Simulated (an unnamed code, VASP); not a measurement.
# Tl (hcp): VASP beside the unnamed code

Wanted: the spread between two codes on one cell, functional and k mesh. The cell is taken from a series of runs on this material, whose earlier steps may have relaxed, scaled, displaced or heated it; both programs get it as it stands.

Main program and level: unnamed code; plane waves, with VASP 6.6.1 beside it; r2SCANh with an exact-exchange share of 0.1.

**1. Starting point**

It takes space group P6_3/mmc (No. 194, hexagonal). The conventional cell has a = 3.567 Å, b = 3.567 Å, c = 5.477 Å, α = 90.00°, β = 90.00°, γ = 120.00°. Tl has 12 Tl at 3.43 to 3.57 Å nearest.

As a file:

```cif
data_structure
_symmetry_space_group_name_H-M 'P6_3/mmc'
_symmetry_Int_Tables_number 194
_cell_length_a 3.5673
_cell_length_b 3.5673
_cell_length_c 5.4772
_cell_angle_alpha 90.000
_cell_angle_beta 90.000
_cell_angle_gamma 120.000
_cell_volume 60.36
loop_
_atom_site_label
_atom_site_type_symbol
_atom_site_symmetry_multiplicity
_atom_site_Wyckoff_symbol
_atom_site_fract_x
_atom_site_fract_y
_atom_site_fract_z
_atom_site_occupancy
Tl1 Tl 2 c 0.33333 0.66667 0.25000 1
```

**2. The unnamed code: single point, r2SCANh with an exact-exchange share of 0.1**

The unnamed code runs on its default PAW (the set named soft_2) files.

A single point takes one fixed geometry, so differences don't come from the geometry; what else differs is listed under the comparison.

Input file input.yaml:

```yaml
crystal:
  lattice:
    - [3.5672891198, 0.0, 0.0]
    - [-1.7836445599, 3.0893630004, 0.0]
    - [0.0, 0.0, 5.4771599484]
  atoms:
    - { symbol: Tl, position: [0.3333333333, 0.6666666667, 0.25] }
    - { symbol: Tl, position: [0.6666666667, 0.3333333333, 0.75] }
basis:
  ecutwfc: 500
  xc_grid: 2
hamiltonian:
  xc: r2scanh
kpoints:
  mp_grid: { grid: [7, 7, 4] }
scf:
  occupations: { method: fermi_dirac, width: 0.05 }
  max_iter: 150
output:
  forces: true
  stress: true
checkpoint:
  write: "../Tl.r2scanh.run"
  compress: false
  write_wavefunctions: false
  write_every: 100000
```

Started as:

```console
> dft run input.yaml --threads 8 --pin off --max-ram 13189MiB --backend cpu --events-out ev --progress --plain --runs-dir out
```

Numbers of over 12 decimals in the logs are rounded to 6 here.

What it wrote:

```text
Warning: output.stress: scf.convergence.dr2_threshold = 1e-7 eV (the SCF's general default) is looser than the 2e-10 eV advised for a printed stress (1e-10 eV for each atom of the cell: 2). What an SCF threshold leaves in a stress goes as its square root, and in the free energy as the threshold itself, and one threshold admits the most on a small cell: [figures from the program's tests cut] Set scf.convergence.dr2_threshold to 2e-10 eV or tighter. The threshold is an SCF's pass mark: one that does not reach it within its budget of iterations ends unconverged, or closes short of it on a stop that the run arms, and scf.convergence.dr2_threshold's page says what that costs each kind of run
Warning: output.stress: scf.exx.energy_threshold = 1e-6 eV is looser than the 2e-8 eV advised for a stress under a hybrid functional (1e-8 eV for each atom of the cell: 2). Every SCF of the exchange loop can meet its threshold on dr2 while the loop round them stops early: no threshold on dr2 bounds what that leaves in the stress. Set scf.exx.energy_threshold to 2e-8 eV or tighter. The threshold is the loop's pass mark: a loop that does not reach it within its budget of cycles ends unconverged, and scf.exx.energy_threshold's page has the law
Engine: dft, aarch64-unknown-linux-gnu
Pseudopotentials: kind: paw
Pseudopotential: Tl, paw, valence charge 13, recommended cutoff 500 eV (meta_gga), Tl.paw
Functional definition: r2SCANh
  parameter a = 0.1
  parameter k0 = 0.174
  parameter k1 = 0.065
  parameter a1 = 4.9479
  exchange = (1 - a)*r2scan_x(k0 = k0, k1 = k1, a1 = a1) + a*exact_x
  correlation = r2scan_c
Crystal: 2 atoms, lattice volume = 60.362 Å³
Basis set: ecut = 500 eV, 1531 PW (Γ), exchange–correlation on 54×54×80 points (8 copies of the dense FFT grid, shifted against one another)
Bands: 17, of which v1, the nominal top of the filled ones, is band 13 counted from 1 (12 counted from 0)
Symmetry: 24 space group operations
Space group: P63/mmc (ITA 194), of the structure as read, at distance tolerance 3.9e-5 Å
k-points: 24 of 196
Non-local potential: Tl, projectors of the file, l = 0: 2, l = 1: 2, l = 2: 2, l = 3: 1
PAW form: soft (Blöchl's): semilocal exchange-correlation on the pseudo side does not see the compensation charge
PAW frozen core: Tl, regenerated for the run's functional, and the local potential with it (the file was generated under x = pbe(κ = 0.804, μ = 0.219515), c = pbe(β = 0.066725))
PAW one-centre angular grid: Tl, 590 points (default); XC on 160 Gauss nodes
Initial density: superposition of atomic densities (neutral atoms: chi_scale 0, normalization atom), corrected by the library's trained network
Initial wavefunctions: pseudopotential atomic-orbital guess
Functional: x = r2scan, c = r2scan; τ floored in thin density (d = 2e-4 eV/Å³), warm-up for x = 0.9 r2scan + 0.1 exact, c = r2scan; τ floored in thin density (d = 2e-4 eV/Å³)
SCF iter   1: F=—  HF=-22917.118834 eV  |F-HF|=—  |Δ(HF+E_count)|=         —  Δρ=8.20e-3  dr2=3.62e-2  dr2_τ=1.17e-2  ethr=1.77e-3  ⟨swp⟩=7.1  Hψ=1798  notcnv=0
preconditioner: auto → none  [insulator: Δε(μ)=0.147 eV  Ē_g=14.357 eV  σ=0.050 eV  W_gap=0.61  n_scr=22 (ndim 8)  ℏωp=24.4 eV  f_vac=0.000  D(μ)=1.41/eV (n_scr^D=8)]
iter 2 solved again at ethr=3.03e-6 eV; its pass at ethr=1.39e-4 eV (dr2=7.88e-4 eV) is discarded
SCF iter   2: F=—  HF=-22917.109941 eV  |F-HF|=—  |Δ(HF+E_count)|=   8.89e-3  Δρ=1.23e-3  dr2=7.93e-4  dr2_τ=1.03e-3  ethr=3.03e-6  ⟨swp⟩=3.5  Hψ=2014  notcnv=0  defer=2
SCF iter   3: F=—  HF=-22917.110726 eV  |F-HF|=—  |Δ(HF+E_count)|=   7.85e-4  Δρ=5.64e-4  dr2=1.74e-4  dr2_τ=1.08e-5  ethr=3.03e-6  ⟨swp⟩=2.9  Hψ=778  notcnv=0  defer=2
SCF iter   4: F=—  HF=-22917.110939 eV  |F-HF|=—  |Δ(HF+E_count)|=   2.13e-4  Δρ=1.03e-4  dr2=5.06e-6  dr2_τ=4.11e-7  ethr=6.70e-7  ⟨swp⟩=3.3  Hψ=1002  notcnv=0  defer=2
SCF iter   5: F=—  HF=-22917.110939 eV  |F-HF|=—  |Δ(HF+E_count)|=   4.91e-8  Δρ=1.18e-5  dr2=1.08e-7  dr2_τ=2.38e-9  ethr=1.95e-8  ⟨swp⟩=3.9  Hψ=1091  notcnv=0  defer=2
SCF iter   6: F=—  HF=-22917.110939 eV  |F-HF|=—  |Δ(HF+E_count)|=   1.73e-8  Δρ=3.53e-6  dr2=6.79e-9  dr2_τ=1.45e-9  ethr=4.16e-10  ⟨swp⟩=3.5  Hψ=1039  notcnv=0  defer=2
SCF iter   7: F=-22917.110939 eV  HF=-22917.110939 eV  |F-HF|=1.82e-11  |Δ(HF+E_count)|=   2.22e-9  Δρ=2.35e-7  dr2=2.46e-11  dr2_τ=8.49e-13  ethr=2.61e-11  ⟨swp⟩=3.5  Hψ=1053  notcnv=0  defer=1
SCF 1 converged in 7 iterations: F = -22917.110939 eV  dr2 = 2.46e-11
  greatest PAW one-centre occupation: 0.960 electrons in one spin orbital (limit 2), on the Tl atom at site 1 (counted from 0), in its partial waves of l = 2
Initial density: handed on by an earlier stage of this run
Initial wavefunctions: those handed on with the density
Functional: x = 0.9 r2scan + 0.1 exact, c = r2scan; τ floored in thin density (d = 2e-4 eV/Å³)
Frozen-core exchange: fock
iter 1 solved again at ethr=2.01e-6 eV; its pass at ethr=1.00e-1 eV (dr2=5.23e-4 eV) is discarded
SCF iter   1: F=—  HF=-22914.944256 eV  |F-HF|=—  |Δ(HF+E_count)|=         —  Δρ=1.12e-3  dr2=6.42e-4  dr2_τ=8.45e-5  ethr=2.01e-6  ⟨swp⟩=5.8  Hψ=2250  notcnv=0
preconditioner: auto → none  [insulator: Δε(μ)=0.233 eV  Ē_g=15.157 eV  σ=0.050 eV  W_gap=0.82  n_scr=22 (ndim 8)  ℏωp=24.4 eV  f_vac=0.000  D(μ)=0.56/eV (n_scr^D=2)]
SCF iter   2: F=—  HF=-22914.945165 eV  |F-HF|=—  |Δ(HF+E_count)|=   9.09e-4  Δρ=4.73e-4  dr2=8.03e-5  dr2_τ=1.05e-5  ethr=2.01e-6  ⟨swp⟩=4.0  Hψ=851  notcnv=0
SCF iter   3: F=—  HF=-22914.945303 eV  |F-HF|=—  |Δ(HF+E_count)|=   1.38e-4  Δρ=1.22e-4  dr2=5.60e-6  dr2_τ=5.94e-7  ethr=3.03e-7  ⟨swp⟩=4.0  Hψ=873  notcnv=0
SCF iter   4: F=-22914.945316 eV  HF=-22914.945316 eV  |F-HF|=2.33e-10  |Δ(HF+E_count)|=   1.32e-5  Δρ=1.47e-5  dr2=9.66e-8  dr2_τ=7.00e-9  ethr=2.14e-8  ⟨swp⟩=3.8  Hψ=1192  notcnv=0  defer=2
SCF 2 converged in 4 iterations: F = -22914.945316 eV  dr2 = 9.66e-8
  greatest PAW one-centre occupation: 0.961 electrons in one spin orbital (limit 2), on the Tl atom at site 1 (counted from 0), in its partial waves of l = 2
hybrid outer 1: dexx = +8.357e-4 eV, tail = 4.19e-7 eV
Frozen-core exchange: fock
SCF iter   1: F=—  HF=-22914.945313 eV  |F-HF|=—  |Δ(HF+E_count)|=         —  Δρ=9.63e-6  dr2=4.09e-8  dr2_τ=1.58e-8  ethr=8.06e-9  ⟨swp⟩=8.5  Hψ=1221  notcnv=0
preconditioner: auto → none  [insulator: Δε(μ)=0.257 eV  Ē_g=15.146 eV  σ=0.050 eV  W_gap=0.86  n_scr=22 (ndim 8)  ℏωp=24.4 eV  f_vac=0.000  D(μ)=0.44/eV (n_scr^D=0)]
SCF iter   2: F=—  HF=-22914.945313 eV  |F-HF|=—  |Δ(HF+E_count)|=   3.82e-8  Δρ=4.40e-6  dr2=6.86e-9  dr2_τ=1.43e-9  ethr=1.57e-10  ⟨swp⟩=3.6  Hψ=1058  notcnv=0  defer=2
SCF iter   3: F=-22914.945313 eV  HF=-22914.945313 eV  |F-HF|=0.00e0  |Δ(HF+E_count)|=   1.25e-8  Δρ=1.71e-6  dr2=1.46e-9  dr2_τ=3.57e-10  ethr=2.63e-11  ⟨swp⟩=4.3  Hψ=1122  notcnv=0  defer=5
SCF 3 converged in 3 iterations: F = -22914.945313 eV  dr2 = 1.46e-9
  Residual-converged pass: ⟨swp⟩=3.0  Hψ=758  notcnv=0  max |occ|·‖R‖ = 2.4e-6 eV (tolerance 2.4e-6 eV)  dr2=1.50e-9  dr2_τ=3.73e-10  dr2_onsite=2.28e-10  max |Δocc| = 4.9e-12
hybrid outer 2: dexx = +4.209e-9 eV, tail = 4.10e-9 eV, Δε = 2.66e-4 eV (about 2.91e-5 eV left of the loop's levels)
hybrid SCF converged: 2 outer / 7 inner (+7 warm-up), last move |dexx| = 4.21e-9 eV, tail = 4.10e-9 eV
Stability not checked: this state was not tested for a lower state beside it, because the functional holds exact exchange (a hybrid, or Hartree-Fock), whose exchange loop this test does not read (fock_operator; see scf.lower_state_search)
Free energy (F): -22914.945313 eV
Frozen-core exchange: fock
Harris-Foulkes:  -22914.945313 eV  (|F-HF|=0.00e0)
Internal energy: -22914.940656 eV  (E = F + TS)
E sigma→0 (E₀):  -22914.942985 eV
Entropy (-TS):   -0.004658 eV (-2.329 meV/atom)
Fermi energy:    9.656245 eV
--- Per-component energies (eV) ---
  E_band       = -34.371780
  E_kinetic    = 669.046095
  E_local      = -1820.200885  (includes V_loc(G=0)·N_el)
  E_nonlocal   = 633.932733
  E_hartree    = 674.981053
  E_xc         = -397.314699
  E_vxc        = -283.893162  (∫ρ·V_xc dr)
  E_exx        = -26.474629  (= α·E_x^exact, valence–valence)
  E_paw        = -20394.824774  (= ΣΔE_a)
  E_vpaw       = -551.686901  (= ΣTr[D̂ρ^β])
  E_aug_tail   = 0.000036  (compensation charges beyond the density's cutoff)
  E_vtau       = 21.419049  (kinetic-family band-sum trace: ∫τ·v_τ [+ j·A + Jᵃ·Aᵃ] dr)
  E_ewald      = -2256.263076
  E_core_change = 2.177489  (= ΣΔE_core)
  E_smearing   = -0.004658  (= −TS)
  E_closure    = 0.000000  (closes the sum)
  Σ components = -22914.945313   (vs F -22914.945313, Δ=3.64e-12)
--- Forces (eV/Å), atoms counted from 1 ---
  atom   1  Tl     0.00000000     0.00000000     0.00000000
  atom   2  Tl     0.00000000    -0.00000000     0.00000000
  max |Σ_I F_I| component: 9.25e-18 eV/Å
--- Stress (GPa, compression-positive) ---
        0.588157       0.000000       0.000000
        0.000000       0.588157       0.000000
        0.000000       0.000000      -1.553457
  P = ⅓ Tr σ = -0.1257 GPa (-1.257 kbar)
--- Band table (eV; the first three rows and the last of 24) ---
  k-point 0: bands = [... 9 lower, -2.8865, -1.0881, 4.2572, 6.8570, 17.3675, 17.3675]
  k-point 1: bands = [... 9 lower, -2.9041, -0.7126, 2.4076, 9.5180, 17.6627, 17.6627]
  k-point 2: bands = [... 9 lower, -2.9829, 0.4609, 0.4609, 13.7734, 13.7734, 18.4289]
  k-point 23: bands = [... 9 lower, -2.8729, 4.4544, 4.4544, 8.5146, 8.5146, 10.6868]
  guard bands above this table: 2 of the run's 17 bands. The solve was not asked for them (output.publish_guard_bands: true or output.eigenvalues: true publishes all)
```

Run time: 44 s. Hardware: 8 threads of Arm Neoverse N1, overloaded host.

The run ends at a pressure of -0.13 GPa.

**3. VASP: single point, r2SCANh with an exact-exchange share of 0.1**

The same cell, functional, mesh and smearing now go to VASP, with its own data sets.

Lines of VASP's logs that name or quote its potential files are left out.

The run reads the wave functions of an earlier VASP run, which isn't shown here.

Input file INCAR:

```
SYSTEM = Tl
PREC = Accurate
ENCUT = 400
EDIFF = 1E-06
NELM = 100
ISMEAR = -1
SIGMA = 0.05
LREAL = .FALSE.
ALGO = Normal
LHFCALC = .TRUE.
AEXX = 0.1
METAGGA = R2SCAN
LASPH = .TRUE.
NBANDS = 19
PRECFOCK = Fast
LORBIT = 11
LWAVE = .FALSE.
LCHARG = .FALSE.
KPAR = 8
ISIF = 2
```

Input file POSCAR:

```
Tl
1.0
    3.5672891198      0.0000000000      0.0000000000
   -1.7836445599      3.0893630004      0.0000000000
    0.0000000000      0.0000000000      5.4771599484
Tl
2
Direct
    0.3333333333      0.6666666667      0.2500000000
    0.6666666667      0.3333333333      0.7500000000
```

Input file KPOINTS:

```
Automatic mesh
0
Gamma
7 7 4
0 0 0
```

Potentials, in the order of the species: Tl_d (PBE family, release 64).

Started as:

```console
> mpirun -np 8 vasp_std
```

What it wrote:

```text
[banner, memory and clock lines left out]
running    8 mpi-ranks, on    1 nodes
 distrk:  each k-point on    1 cores,    8 groups
 distr:  one band on    1 cores,    1 groups

 POSCAR found type information on POSCAR Tl
 POSCAR found :  1 types and       2 ions
|                                                                             |
|           W    W    AA    RRRRR   N    N  II  N    N   GGGG   !!!           |
|           W    W   A  A   R    R  NN   N  II  NN   N  G    G  !!!           |
|           W    W  A    A  R    R  N N  N  II  N N  N  G       !!!           |
|           W WW W  AAAAAA  RRRRR   N  N N  II  N  N N  G  GGG   !            |
|           WW  WW  A    A  R   R   N   NN  II  N   NN  G    G                |
|           W    W  A    A  R    R  N    N  II  N    N   GGGG   !!!           |
|                                                                             |
|     For optimal performance we recommend to set                             |
|       NCORE = 2 up to number-of-cores-per-socket                            |
|     NCORE specifies how many cores store one orbital (NPAR=cpu/NCORE).      |
|     This setting can greatly improve the performance of VASP for DFT.       |
|     The default, NCORE=1 might be grossly inefficient on modern             |
|     multi-core architectures or massively parallel machines. Do your        |
|     Unfortunately you need to use the default for GW and RPA                |
|     calculations (for HF NCORE is supported but not extensively tested      |
|     yet).                                                                   |
|                                                                             |

|                                                                             |
|               ----> ADVICE to this user running VASP <----                  |
|                                                                             |
|     You enforced a specific xc type in the INCAR file but a different       |
|     [... a line on the potential file left out ...]
|     I HOPE YOU KNOW WHAT YOU ARE DOING!                                     |
|                                                                             |

 LDA part: xc-table for (None), standard interpolation
 found WAVECAR, reading the header
 POSCAR, INCAR and KPOINTS ok, starting setup
 FFT: planning ... GRIDC
 FFT: planning ... GRID_SOFT
 FFT: planning ... GRID
 reading WAVECAR
 the WAVECAR file was read successfully
 initial charge from wavefunction
 entering main loop
       N       E                     dE             d eps       ncg     rms          rms(c)
DAV:   1    -0.968450130568E+02   -0.96845E+02   -0.28536E-01   915   0.507E+00    0.122E+00
DAV:   2    -0.968369350547E+02    0.80780E-02   -0.17028E-02   921   0.975E-01    0.516E-01
DAV:   3    -0.968358403048E+02    0.10947E-02   -0.43151E-03   927   0.512E-01    0.179E-01
DAV:   4    -0.968358158049E+02    0.24500E-04   -0.43271E-04   959   0.165E-01    0.681E-02
DAV:   5    -0.968358314436E+02   -0.15639E-04   -0.38310E-05   968   0.469E-02    0.324E-02
DAV:   6    -0.968358396281E+02   -0.81845E-05   -0.52184E-06   900   0.159E-02    0.182E-02
DAV:   7    -0.968358429338E+02   -0.33056E-05   -0.15217E-06   726   0.857E-03    0.111E-02
DAV:   8    -0.968358440609E+02   -0.11271E-05   -0.59314E-07   528   0.595E-03    0.705E-03
DAV:   9    -0.968358443516E+02   -0.29066E-06   -0.29462E-07   465   0.438E-03
   1 F= -.96835844E+02 E0= -.96833896E+02  d E =-.389725E-02
```

From OUTCAR (step 3):

```text
ion  position               nearest neighbor table
   1  0.333  0.667  0.250-   2 3.43   2 3.43   2 3.43   2 3.43   2 3.43   2 3.43
   2  0.667  0.333  0.750-   1 3.43   1 3.43   1 3.43   1 3.43   1 3.43   1 3.43

  LATTYP: Found a hexagonal cell.
 ALAT       =     3.5672891198
 C/A-ratio  =     1.5353843674

 Subroutine GETGRP returns: Found 24 space group operations
 (whereof 12 operations were pure point group operations)

The static configuration has the point symmetry D_3d.
 The point group associated with its full space group is D_6h.

 Found     24 irreducible k-points:

   k-points           NKPTS =     24   k-points in BZ     NKDIM =    196   number of bands    NBANDS=     19

   dimension x,y,z NGX =    24 NGY =   24 NGZ =   36
   dimension x,y,z NGXF=    48 NGYF=   48 NGZF=   72

   ENCUT  =  400.0 eV  29.40 Ry    5.42 a.u.   5.82  5.82  8.93*2*pi/ulx,y,z

   NELECT =      26.0000    total number of electrons

 k-points in reciprocal lattice and weights: Automatic mesh
   0.00000000  0.00000000  0.00000000       0.005
   0.14285714  0.00000000  0.00000000       0.031
   0.28571429  0.00000000  0.00000000       0.031
   0.42857143  0.00000000  0.00000000       0.031
   0.14285714  0.14285714  0.00000000       0.031
   0.28571429  0.14285714  0.00000000       0.061
   0.42857143  0.14285714  0.00000000       0.031
   0.28571429  0.28571429  0.00000000       0.031
   0.00000000  0.00000000  0.25000000       0.010
[...]
0.42857143  0.14285714  0.50000000       0.031
   0.28571429  0.28571429  0.50000000       0.031

  exchange ACFDT corr.  =         0.00000000  see jH, gK, PRB 81, 115126

 average (electrostatic) potential at core
       1 -86.4858       2 -86.4858

 E-fermi :   6.0270

 k-point     1 :       0.0000    0.0000    0.0000
  band No.  band energies     occupation
    ...
      9      -6.4656      2.00000
     10      -6.4656      2.00000
     11      -4.7270      2.00000
     12       0.6147      2.00000
     13       3.2159      2.00000
     14      13.7420      0.00000
     15      13.7420      0.00000
     16      15.9316      0.00000
     17      15.9316      0.00000
     18      16.8101      0.00000
    ...

 k-point     2 :       0.1429    0.0000    0.0000
  band No.  band energies     occupation
    ...
      9      -6.5271      2.00000
     10      -6.4494      2.00000
     11      -4.3378      2.00000
     12       0.8608      2.00000
     13       3.7128      2.00000
     14      10.6855      0.00000
     15      12.4626      0.00000
     16      13.9424      0.00000
     17      16.4070      0.00000
     18      16.6090      0.00000
    ...

 k-point     3 :       0.2857    0.0000    0.0000
  band No.  band energies     occupation
    ...
      9      -6.5788      2.00000
     10      -6.4217      2.00000
     11      -3.1567      2.00000
     12       1.4995      2.00000
     13       5.0835      2.00000
     14       6.8728      0.00000
     15      10.7576      0.00000
     16      10.8669      0.00000
     17      13.5548      0.00000
     18      15.0236      0.00000
    ...

  Total        0.1932816      0.1932816     -0.6041269      0.0000000      0.0000000      0.0000000
  in kB        5.1302494      5.1302494    -16.0352635      0.0000000      0.0000000      0.0000000
  external PRESSURE =      -1.9249216 kB  Pullay stress =       0.0000000 kB

  energy-cutoff  :      400.00
  volume of cell :       60.36
      direct lattice vectors                 reciprocal lattice vectors
     3.567289120  0.000000000  0.000000000     0.280324910  0.161845662  0.000000000
    -1.783644560  3.089363000  0.000000000     0.000000000  0.323691324  0.000000000
     0.000000000  0.000000000  5.477159948     0.000000000  0.000000000  0.182576373

 POSITION                                       TOTAL-FORCE (eV/Angst)
 -----------------------------------------------------------------------------------
     -0.00000      2.05958      1.36929        -0.000000     -0.000000     -0.000000
      1.78364      1.02979      4.10787         0.000000      0.000000      0.000000
 -----------------------------------------------------------------------------------
    total drift:                               -0.000000      0.000000     -0.000000

  FREE ENERGIE OF THE ION-ELECTRON SYSTEM (eV)
  ---------------------------------------------------
  free  energy   TOTEN  =       -96.8358443516 eV

  energy  without entropy=      -96.8319470990  energy(sigma->0) =      -96.83389573

 total charge
# of ion       s       p       d       tot
------------------------------------------
    1        1.195   0.376   9.634  11.205
    2        1.195   0.376   9.634  11.205
--------------------------------------------------
tot          2.390   0.752  19.268  22.410

[... 3 further parts left out ...]
```

The run ends at a pressure of -0.19 GPa.

**4. Differences**

Known differences besides the potentials themselves: exact exchange at q = 0 is treated differently, which shows on coarse meshes; VASP keeps PBE cores, the unnamed code makes them for the functional; the cutoff is 500 eV in the unnamed code and 400 eV in VASP; VASP takes a coarser grid for exact exchange (PRECFOCK = Fast). Total energies have different zeros and are not compared.

The two programs side by side:

```tsv
quantity	unnamed code	VASP	difference
pressure (GPa)	-0.13	-0.19	+0.07
```

**5. What came out**

```json
{
  "difference in pressure (single point, r2SCANh with an exact-exchange share of 0.1)": "0.067 GPa"
}
```

What this shows: The difference in pressure is 0.067 GPa (single point, r2SCANh with an exact-exchange share of 0.1), within the 1 GPa picked in this series as the mark of a large difference. How closely two codes agree says nothing of how well the functional describes the real material.

[Lines on the potential files, build, host, timing and source positions are cut from VASP's logs without a mark.]

[Logs are printed without paths, hosts, clocks, repeated set-up lines and the standing remarks that a program may print on its own settings, such as how far it seeks lower states.]

[Hosts, paths, dates, database ids (printed as entryN), source tags and the programs' standing remarks are cut or masked in the printed files.]

[VASP runs that did not converge can be left out without a line of their own.]
